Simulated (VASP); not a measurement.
## Ta: energy above the fitted minimum against volume, fitted and tested on a withheld row

System: Ta, 1 Ta in the cell, space group Im-3m. From the study “Ta: structure and properties in VASP”.

Method: Birch-Murnaghan fit, PBEsol; plane waves and PAW (VASP 6.6.1). Spin-orbit coupling is left out, and with elements this heavy it would split and shift bands near the Fermi level. The k-sampling is coarse for a metal, so the Fermi level, pressures and the shape of the cell carry errors. All values are for a static lattice at zero temperature.

Computed values, one withheld:

```csv
volume (Å³/atom),energy above the fitted minimum (eV/atom)
16.758,0.02802
17.114,0.00930
17.471,0.00087
17.827,?
18.184,0.00982
18.54,0.02548
18.897,0.04786
```

Fit the rows given and predict the energy above the fitted minimum at volume = 17.827 Å³/atom.

**Law.** Energy against volume follows the Birch–Murnaghan form, which is a polynomial in the Eulerian strain: third order, a cubic in t = (V/17.827)^(−2/3) − 1. In symbols, E = c0 + c1 t + c2 t² + c3 t³, with energy above the fitted minimum in eV/atom.

**Fit.** Least squares on 6 rows gives c0 = 0.001254, c1 = -0.347396, c2 = 23.1395 and c3 = 4.98241.

```csv
volume (Å³/atom),t,computed,fit,computed − fit
16.758,0.042087,0.02802,0.027992,0.000028
17.114,0.027585,0.00930,0.009383,-0.000083
17.471,0.013539,0.00087,0.000804,0.000066
18.184,-0.013132,0.00982,0.009795,0.000025
18.54,-0.025805,0.02548,0.025542,-0.000062
18.897,-0.038114,0.04786,0.047833,0.000027
```

The slope vanishes at t = 0.007488, so the minimum lies at V = 17.827 × (1 + t)^(−3/2) = 17.63 Å³/atom. There B = V d²E/dV² = (4/9)(1 + t)² (d²E/dt²) / V = 191 GPa.

**Prediction.** At volume = 17.827 Å³/atom, t = 0, so the law predicts 0.001254 eV/atom. The computed value is 0.00139 eV/atom, 0.000136 above the prediction. The row lies between fitted rows, so this is an interpolation. The miss is 2.5 times the rms residual of the fit, 0.000054.

Wall times in the study that this comes from, which may hold more runs than are used here (VASP, PBEsol, Ta, 1 atom, cutoff 400 eV), all on 2 MPI ranks of Intel Xeon 6975P-C (Granite Rapids), shared host:

| run | k-mesh | runs | wall time |
| --- | --- | --- | --- |
| cell relaxation | 9×9×9 | 1 | 5 s |
| cell relaxation | 10×10×10 | 1 | 5.4 s |
| SCF | 9×9×9 | 6 | 2 to 3 s each |
| SCF and bands | 9×9×9 | 1 | 4.8 s |
| SCF and DOS | 14×14×14 | 1 | 6.8 s |

[Lines on the potential files, build, host, timing and source positions are cut from VASP's logs without a mark.]

[Logs are printed without paths, hosts, clocks, repeated set-up lines and the standing remarks that a program may print on its own settings, such as how far it seeks lower states.]

[Hosts, paths, dates, database ids (printed as entryN), source tags and the programs' standing remarks are cut or masked in the printed files.]

[A measured line is paired with the nearest computed mode of its activity, which favours agreement.]

[In band tables of VASP the shares of atoms and orbitals are scaled to a sum of 1 inside the atoms' spheres.]
